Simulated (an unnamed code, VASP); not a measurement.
# WC (Qusongite) in two plane-wave programs

Aim: how closely do two programs agree when they are given the same cell, functional and k mesh? The cell is taken from a series of runs on this material, whose earlier steps may have relaxed, scaled, displaced or heated it; both programs get it as it stands.

Program: the unnamed code. Level of theory: plane waves, with VASP 6.6.1 beside it; PBEsol. Results are calculated unless marked as measured.

## 1. Set-up

Symmetry: P-6m2, No. 187, hexagonal system. The conventional cell has a = 2.930 Å, b = 2.930 Å, c = 2.850 Å, α = 90.00°, β = 90.00°, γ = 120.00°. Nearest to W lie 6 C at 2.21 Å. Nearest to C lie 6 W at 2.21 Å. Farther neighbours are not listed.

## 2. The unnamed code: zone-centre phonons, PBEsol

The unnamed code runs on its default PAW (the set named soft_2) files.

Second derivatives magnify differences that forces hide, and they need a tight electronic threshold.

Contents of input.yaml:

```yaml
crystal:
  lattice:
    - [2.9297431567, 0.0, 0.0]
    - [-1.4648715783, 2.5372320002, 0.0]
    - [0.0, 0.0, 2.8503066827]
  atoms:
    - { symbol: W, position: [0.0, 0.0, 0.0] }
    - { symbol: C, position: [0.6666666667, 0.3333333333, 0.5] }
kpoints:
  mp_grid: { grid: [15, 15, 16] }
hamiltonian:
  xc: pbesol
scf:
  occupations: { method: methfessel_paxton, width: 0.15 }
output:
  eigenvalues: true
phonons:
  method: dfpt
  qmesh: [3, 3, 4]
  temperatures: { t_max: 1000, t_step: 50 }
  qpath:
    path:
      - [[0.0, 0.0, 0.0], [0.5, 0.0, 0.0], [0.33333333, 0.33333333, 0.0], [0.0, 0.0, 0.0], [0.0, 0.0, 0.5], [0.5, 0.0, 0.5], [0.33333333, 0.33333333, 0.5], [0.0, 0.0, 0.5]]
      - [[0.5, 0.0, 0.5], [0.5, 0.0, 0.0]]
      - [[0.33333333, 0.33333333, 0.5], [0.33333333, 0.33333333, 0.0]]
    npoints: 10
```

On the command line:

```bash
$ dft run input.yaml --threads 4 --pin off --max-ram 7168MiB --backend cpu --events-out ev --progress --plain --runs-dir out
```

Numbers of over 12 decimals in the logs are rounded to 6 here.

The program printed:

```text
Warning: phonons: the dynamical matrix that this run interpolates holds no multipole term above the dipole-dipole one, and a site of this crystal is no centre of inversion, so its interpolated transverse optical and acoustic branches and sound speeds can stay off near Gamma, and the density of states and the thermodynamics with them. What a run solves at a wave vector of phonons.qpoints, Gamma apart, where the deck admits one, is free of this, and under fd what a larger phonons.supercell samples
Engine: dft, aarch64-unknown-linux-gnu
Pseudopotentials: kind: paw
Pseudopotential: W, paw, valence charge 14, recommended cutoff 420 eV (normal), W.paw
Pseudopotential: C, paw, valence charge 4, recommended cutoff 420 eV (normal), C.paw
Functional definition: PBEsol
  exchange = pbesol_x
  correlation = pbesol_c
Crystal: 2 atoms, lattice volume = 21.188 Å³
Basis set: ecut = 420 eV, 405 PW (Γ), exchange–correlation on 40×40×40 points (8 copies of the dense FFT grid, shifted against one another)
Bands: 13, of which v1, the nominal top of the filled ones, is band 9 counted from 1 (8 counted from 0)
Symmetry: 12 space group operations
k-points: 243 of 3600 (time reversal used)
Non-local potential: W, projectors of the file, l = 0: 3, l = 1: 2, l = 2: 2, l = 3: 1
Non-local potential: C, projectors of the file, l = 0: 2, l = 1: 2, l = 2: 1
PAW form: soft (Blöchl's): semilocal exchange-correlation on the pseudo side does not see the compensation charge
PAW frozen core: W, regenerated for the run's functional, and the local potential with it (the file was generated under x = pbe(κ = 0.804, μ = 0.219515), c = pbe(β = 0.066725))
PAW frozen core: C, regenerated for the run's functional, and the local potential with it (the file was generated under x = pbe(κ = 0.804, μ = 0.219515), c = pbe(β = 0.066725))
PAW one-centre angular grid: W, 590 points (default); XC on 64 Gauss nodes
PAW one-centre angular grid: C, 110 points (default); XC on 64 Gauss nodes
Initial density: superposition of atomic densities (neutral atoms: chi_scale 0, normalization atom), corrected by the library's trained network
Initial wavefunctions: pseudopotential atomic-orbital guess
Functional: x = pbesol(κ = 0.804, μ = 0.123457), c = pbesol(β = 0.046)
SCF iter   1: F=—  HF=-10503.710781 eV  |F-HF|=—  |Δ(HF+E_count)|=         —  Δρ=1.16e-2  dr2=2.36e-2  ethr=1.77e-3  ⟨swp⟩=5.0  Hψ=15344  notcnv=0
preconditioner: auto → none  [metal: Δε(μ)=0.017 eV  Ē_g=9.877 eV  σ=0.150 eV  W_gap=0.09  n_scr=8 (ndim 8)  ℏωp=25.5 eV  f_vac=0.000  D(μ)=0.35/eV (n_scr^D=0)  sad-step TF]
SCF iter   2: F=—  HF=-10503.709479 eV  |F-HF|=—  |Δ(HF+E_count)|=   1.30e-3  S|Δr|=    0.00e0  Δρ=7.35e-3  dr2=1.10e-2  ethr=1.31e-4  ⟨swp⟩=1.0  Hψ=5103  notcnv=0
SCF iter   3: F=—  HF=-10503.707633 eV  |F-HF|=—  |Δ(HF+E_count)|=   1.85e-3  S|Δr|=    0.00e0  Δρ=7.83e-4  dr2=7.64e-5  ethr=6.12e-5  ⟨swp⟩=2.1  Hψ=4121  notcnv=0
SCF iter   4: F=—  HF=-10503.707604 eV  |F-HF|=—  |Δ(HF+E_count)|=   2.90e-5  S|Δr|=    0.00e0  Δρ=2.10e-4  dr2=4.08e-6  ethr=4.24e-7  ⟨swp⟩=2.0  Hψ=4926  notcnv=0
SCF iter   5: F=—  HF=-10503.707605 eV  |F-HF|=—  |Δ(HF+E_count)|=   8.47e-7  S|Δr|=    0.00e0  Δρ=4.00e-5  dr2=1.88e-7  ethr=2.27e-8  ⟨swp⟩=1.8  Hψ=4350  notcnv=0
SCF iter   6: F=—  HF=-10503.707606 eV  |F-HF|=—  |Δ(HF+E_count)|=   5.75e-7  S|Δr|=    0.00e0  Δρ=6.42e-6  dr2=7.30e-9  ethr=1.05e-9  ⟨swp⟩=2.6  Hψ=4966  notcnv=0
SCF iter   7: F=—  HF=-10503.707606 eV  |F-HF|=—  |Δ(HF+E_count)|=   2.10e-9  S|Δr|=    0.00e0  Δρ=8.75e-7  dr2=2.01e-10  ethr=4.06e-11  ⟨swp⟩=2.9  Hψ=5359  notcnv=0
SCF iter   8: F=-10503.707606 eV  HF=-10503.707606 eV  |F-HF|=1.82e-12  |Δ(HF+E_count)|=  7.82e-11  S|Δr|=    0.00e0  Δρ=6.04e-8  dr2=3.56e-13  ethr=1.00e-12  ⟨swp⟩=6.9  Hψ=14582  notcnv=0
SCF 1 converged in 8 iterations: F = -10503.707606 eV  dr2 = 3.56e-13
  greatest PAW one-centre occupation: 1.000 electrons in one spin orbital (limit 2), on the W atom at site 0 (counted from 0), in its partial waves of l = 0
Initial density: read from a saved state, or passed on in memory by an earlier SCF of this step, an earlier step, the calling program or the single point that the run made first
iter 1 solved again at ethr=5.80e-8 eV; its pass at ethr=3.10e-3 eV (dr2=1.04e-5 eV) is discarded
SCF iter   1: F=—  HF=-10503.707607 eV  |F-HF|=—  |Δ(HF+E_count)|=         —  Δρ=5.69e-7  dr2=6.56e-11  ethr=5.80e-8  ⟨swp⟩=3.1  Hψ=24753  notcnv=0
eigensolver tolerance schedule: the retry pair's looser diagonalisation over-reported the residual by 159346.21 of it (diagonalisation noise at an unbounded share of the residual, at the tolerance the schedule requests for it); recorded, not acted on — ethr = c·dr2/N_el stays at c = 1.0e-1
preconditioner: auto → none  [metal: Δε(μ)=0.054 eV  Ē_g=9.901 eV  σ=0.150 eV  W_gap=0.30  n_scr=8 (ndim 8)  ℏωp=25.5 eV  f_vac=0.000  D(μ)=0.33/eV (n_scr^D=0)]
SCF iter   2: F=—  HF=-10503.707606 eV  |F-HF|=—  |Δ(HF+E_count)|=   1.75e-6  S|Δr|=    0.00e0  Δρ=3.22e-7  dr2=2.11e-11  ethr=1.00e-12  ⟨swp⟩=3.8  Hψ=7838  notcnv=0
SCF iter   3: F=-10503.707606 eV  HF=-10503.707606 eV  |F-HF|=0.00e0  |Δ(HF+E_count)|=  9.09e-12  S|Δr|=    0.00e0  Δρ=2.03e-7  dr2=8.24e-12  ethr=1.00e-12  ⟨swp⟩=3.4  Hψ=8304  notcnv=0
SCF 2 converged in 3 iterations: F = -10503.707606 eV  dr2 = 8.24e-12
phonons: the bands overlap, so this run is a metal and interpolates without the dipole-dipole term. If the crystal is really an insulator or semiconductor, its LO-TO splitting is missing
NSCF: frozen V_eff on 243 k-points
NSCF: frozen V_eff on 576 k-points
DFPT response loops at q = (0, 0, 0) (fractional): preconditioner auto → Kerker (q_TF=auto, 2.655 Å⁻¹) (partly filled bands, converged f_vac=0.000); β = 1.00, the filter's whole step (`scf.mixing.beta` (0.50) is not read by the response loops under this deck's `scf.mixing.preconditioner`; to damp them name `kerker` or `kerker_dos`, under which they read `scf.mixing.beta`, and type it under 1.00, their step now; both keys bind the ground state too); Broyden in place of MSR1
NSCF: frozen V_eff on 2048 k-points
DFPT response loops at q = (0, 0, 0.25) (fractional): mixed as the last ones told, above
NSCF: frozen V_eff on 1152 k-points
DFPT response loops at q = (0, 0, -0.5) (fractional): mixed as the last ones told, above
NSCF: frozen V_eff on 2160 k-points
DFPT response loops at q = (0, 0.333333, 0) (fractional): mixed as the last ones told, above
NSCF: frozen V_eff on 3840 k-points
DFPT response loops at q = (0, 0.333333, 0.25) (fractional): mixed as the last ones told, above
NSCF: frozen V_eff on 2160 k-points
DFPT response loops at q = (0, 0.333333, -0.5) (fractional): mixed as the last ones told, above
NSCF: frozen V_eff on 2160 k-points
DFPT response loops at q = (0.333333, 0.333333, 0) (fractional): mixed as the last ones told, above
NSCF: frozen V_eff on 3840 k-points
DFPT response loops at q = (0.333333, 0.333333, 0.25) (fractional): mixed as the last ones told, above
NSCF: frozen V_eff on 2160 k-points
DFPT response loops at q = (0.333333, 0.333333, -0.5) (fractional): mixed as the last ones told, above
SCF converged after 8 iterations
Stability not checked: this state was not tested for a lower state beside it, because cold or Methfessel-Paxton smearing, or corrected tetrahedra, fill the levels in a way that the test cannot read (fill_not_monotonic; see scf.lower_state_search)
Free energy (F): -10503.707606 eV
Harris-Foulkes:  -10503.707606 eV  (|F-HF|=1.82e-12)
Internal energy: -10503.707521 eV  (E = F + TS)
E sigma→0 (E₀):  -10503.707584 eV
Entropy (-TS):   -0.000085 eV (-0.042 meV/atom)
Fermi energy:    19.921371 eV
--- Per-component energies (eV) ---
  E_band       = -68.883096
  E_kinetic    = 539.617683
  E_local      = -682.291130  (includes V_loc(G=0)·N_el)
  E_nonlocal   = 27.925457
  E_hartree    = 239.047671
  E_xc         = -313.803873
  E_vxc        = -299.108059  (∫ρ·V_xc dr)
  E_paw        = -8530.661820  (= ΣΔE_a)
  E_vpaw       = -133.122346  (= ΣTr[D̂ρ^β])
  E_aug_tail   = -0.000042  (compensation charges beyond the density's cutoff)
  E_ewald      = -1783.784358
  E_core_change = 0.242893  (= ΣΔE_core)
  E_smearing   = -0.000085  (= −TS)
  E_closure    = -0.000000  (closes the sum)
  Σ components = -10503.707606   (vs F -10503.707606, Δ=0.00e0)
--- Band table (eV; the first three rows and the last of 243) ---
  k-point 0: bands = [... 5 lower, 15.7402, 16.6768, 16.6768, 20.0895, 23.0807, 23.0807, 25.4879, 25.4879]
  k-point 1: bands = [... 5 lower, 15.6951, 16.7198, 16.7198, 20.0671, 22.7433, 22.7433, 25.6953, 25.6953]
  k-point 2: bands = [... 5 lower, 15.5099, 16.8455, 16.8455, 20.0927, 22.0279, 22.0279, 25.9959, 25.9959]
  k-point 242: bands = [... 5 lower, 12.8833, 14.6275, 18.3622, 19.3170, 24.2305, 26.1283, 27.3518, 28.8295]
--- Phonons (Γ-DFPT): 4 representative perturbations + reference (Σ response iterations 12) ---
  ASR residual: 2.213e-5 → 0.000e0 eV/Å²; symmetrization residual: 2.102e-6 eV/Å²
  ASR residual per site (eV/Å²): 1.32e-5 2.21e-5
  Γ frequencies (cm⁻¹): 0.00 0.00 0.00 551.69 591.90 591.90
--- Phonons (arbitrary-q DFPT): 9 irreducible q on the 3×3×4 mesh ---
  q = [0.0000, 0.0000, 0.0000] (star 1, of the zone-centre solve; hermiticity 2.89e-7, symmetrization 3.58e-11): -0.00 0.00 0.00 551.69 591.90 591.90
  q = [0.0000, 0.0000, 0.2500] (star 2, 4 solved perturbations in 2912 linear systems a pass and spin channel, the states on 1024 of 3600 k-point pairs; hermiticity 1.98e-7, symmetrization 4.58e-10): 119.59 119.59 201.50 554.87 554.87 674.79
  q = [0.0000, 0.0000, -0.5000] (star 1, 4 solved perturbations in 1638 linear systems a pass and spin channel, the states on 576 of 3600 k-point pairs; hermiticity 2.95e-9, symmetrization 1.63e-9): 171.18 171.18 275.64 521.29 521.29 724.03
  q = [0.0000, 0.3333, 0.0000] (star 6, 6 solved perturbations on 1080 of 3600 k-point pairs; hermiticity 2.18e-7, symmetrization 2.90e-8): 144.31 158.64 227.35 581.07 598.61 660.12
  q = [0.0000, 0.3333, 0.2500] (star 12, 6 solved perturbations on 1920 of 3600 k-point pairs; hermiticity 2.57e-7, symmetrization 1.56e-7): 173.34 198.63 231.11 581.29 606.74 667.75
  q = [0.0000, 0.3333, -0.5000] (star 6, 6 solved perturbations on 1080 of 3600 k-point pairs; hermiticity 1.81e-7, symmetrization 3.60e-8): 197.82 212.26 248.47 586.89 617.61 678.92
  q = [0.3333, 0.3333, 0.0000] (star 2, 4 solved perturbations in 2988 linear systems a pass and spin channel, the states on 1080 of 3600 k-point pairs; hermiticity 4.94e-5, symmetrization 1.44e-5): 190.76 212.67 231.88 586.40 617.35 650.65
  q = [0.3333, 0.3333, 0.2500] (star 4, 4 solved perturbations in 5312 linear systems a pass and spin channel, the states on 1920 of 3600 k-point pairs; hermiticity 1.67e-5, symmetrization 5.10e-6): 210.70 218.75 220.72 624.45 626.78 628.96
  q = [0.3333, 0.3333, -0.5000] (star 2, 4 solved perturbations in 2988 linear systems a pass and spin channel, the states on 1080 of 3600 k-point pairs; hermiticity 2.46e-5, symmetrization 1.23e-5): 206.66 210.44 238.96 630.63 633.08 657.93
  sum rule: each row above includes the acoustic sum rule's correction from the zone centre's row sums; it moved no ω² by more than (0.71 cm⁻¹)²
  mesh force constants: q→R imaginary residual 0.00e0; ASR residual 2.213e-5 → 0.000e0 eV/Å²; symmetrization residual 2.842e-14 eV/Å²
  interpolated dispersion: 93 rows × 6 modes
  density of states and harmonic sums: on the 24×24×24 q-mesh, interpolated from the force constants of a 3×3×4 supercell (no non-analytic term)
  largest difference from the sums on the solved wave vectors: F 1.66e-2 eV, S 2.38e-5 and C_V 7.16e-6 eV/K
  zero-point energy: 0.151509 eV/cell   skipped modes (ω ≤ 0): 3   left out of the sums: 3.62e-5 of the cell's modes: C_V's classical limit lies that fraction below 3 k_B per atom; for a crystal, a wire or a layer, F and S can be off by more, and a phonons.interpolated_qmesh denser along its periods is the remedy for the sampling
```

It took 9.6 min on 4 threads of Arm Neoverse N1, shared host.

The column dr2 measures how far the density is from self-consistency, as an energy; F and HF (Harris–Foulkes) agree once it is small.

(Continued in part 2 of 2.)

[Lines on the potential files, build, host, timing and source positions are cut from VASP's logs without a mark.]

[Logs are printed without paths, hosts, clocks, repeated set-up lines and the standing remarks that a program may print on its own settings, such as how far it seeks lower states.]

[Hosts, paths, dates, database ids (printed as entryN), source tags and the programs' standing remarks are cut or masked in the printed files.]

[VASP runs that did not converge can be left out without a line of their own.]
